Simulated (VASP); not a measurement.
**Question.** What does VASP with PBEsol GGA, VASP's PBE PAW potentials (set 64) give for WSi2 (MoSi2 type)?

**Answer.** 
```json
{
  "space_group": "I4/mmm (139)",
  "cell": "a = b = 3.2035 Å, c = 7.8238 Å, α = β = γ = 90.00°",
  "volume_per_atom": "13.38 Å^3/atom",
  "band gap (over mesh and band path)": "none (metal, semimetal or under 0.01 eV)",
  "band_gap_with_spin_orbit_coupling": "none (metallic)",
  "density": "9.93 g/cm³"
}
```
Measured: a 3.214 Å (computed value off by -0.3 %), c 7.831 Å (computed value off by -0.1 %), as given by Orest Pavlosiuk et al., Physical Review B (2022), arXiv:2202.05362. The calculation is for a static lattice, while the measured a, c hold thermal and zero-point effects, which are part of the difference. Unless said otherwise, spin-orbit coupling is left out, though it shifts the bands of the heavy elements here.

The compound is WSi2 in the MoSi2 type structure. It was relaxed first. Symmetry was kept, so distortions that lower it aren't found.
